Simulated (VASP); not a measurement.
# TiNi: pressure against volume, fitted and tested on a withheld row

System: TiNi, 1 Ti and 1 Ni in the cell, space group Pm-3m. From the study “TiNi with PBEsol: from relaxation to properties”.

Method: PBEsol, zero-moment start; plane waves and PAW (Ti_sv, Ni) (VASP 6.6.1). Settings shared by all rows: PAW datasets (Ti_sv, Ni), PAW release PBE 64, 7×7×7 k-mesh, ENCUT 400 eV, ISMEAR 1, SIGMA 0.2 eV. At PBEsol the magnetic starts gave no state below the non-magnetic one; other levels were not tested for magnetism. The k-sampling is coarse for a metal, so the Fermi level, pressures and the shape of the cell carry errors. Modes at Γ alone can't show that the crystal is stable at other wave vectors. No search among competing phases was made, and a listed structure need not be the one stable at ambient conditions. All values are for a static lattice at zero temperature.

Each row is one run; the cell is scaled evenly and the fractional positions agree within 0.0002.

Results; the value marked ? is withheld:

```tsv
volume (Å³/atom)	pressure (GPa)
12.236	?
12.496	7.51
12.757	3.34
13.017	-0.43
13.277	-3.44
13.538	-6.44
13.798	-9.19
```

**Question.** What pressure should the row at volume = 12.236 Å³/atom hold? Fit a suitable law to the other rows.

**Law.** The bulk modulus is B = −dP/d ln V, and it changes with volume, so the pressure is fitted as a parabola in u = ln(V/13.017). In symbols, P = c0 + c1 u + c2 u², with pressure in GPa.

**Fit.** Least squares on 6 rows gives c0 = -0.28108, c1 = -173.842 and c2 = 380.675.

```tsv
volume (Å³/atom)	u	computed	fit	computed − fit
12.496	-0.040848	7.51	7.455	0.055
12.757	-0.020176	3.34	3.381	-0.041
13.017	0	-0.43	-0.281	-0.149
13.277	0.019777	-3.44	-3.570	0.130
13.538	0.039244	-6.44	-6.517	0.077
13.798	0.058267	-9.19	-9.118	-0.072
```

At V = 13.017, where u = 0, the slope gives B = −dP/d ln V = 174 GPa. The fit crosses zero pressure at u = -0.00161, V = 13 Å³/atom.

The printed pressures lie about 1.1 GPa under −dE/dV of the same runs, a sign of an unconverged basis, so the zero of this fit need not be the minimum of the energy.

**Prediction.** At volume = 12.236 Å³/atom, u = -0.061874, so the law predicts 11.933 GPa. The computed value is 12.17 GPa, 0.237 above the prediction (2.0 % of it). The row lies beyond the fitted rows, so this is an extrapolation. The miss is 2.5 times the rms residual of the fit, 0.096.

Wall times in the study that this comes from, which may hold more runs than are used here (VASP, SCF, PBEsol, spin-polarised, TiNi, 2 atoms, k-mesh 7×7×7, cutoff 400 eV): 4 runs, 2.6 to 2.8 s each, on 4 MPI ranks of AMD EPYC 9R45 (Zen 5), shared host.

[Lines on the potential files, build, host, timing and source positions are cut from VASP's logs without a mark.]

[Logs are printed without paths, hosts, clocks, repeated set-up lines and the standing remarks that a program may print on its own settings, such as how far it seeks lower states.]

[Hosts, paths, dates, database ids (printed as entryN), source tags and the programs' standing remarks are cut or masked in the printed files.]

[A measured line is paired with the nearest computed mode of its activity, which favours agreement.]

[In band tables of VASP the shares of atoms and orbitals are scaled to a sum of 1 inside the atoms' spheres.]
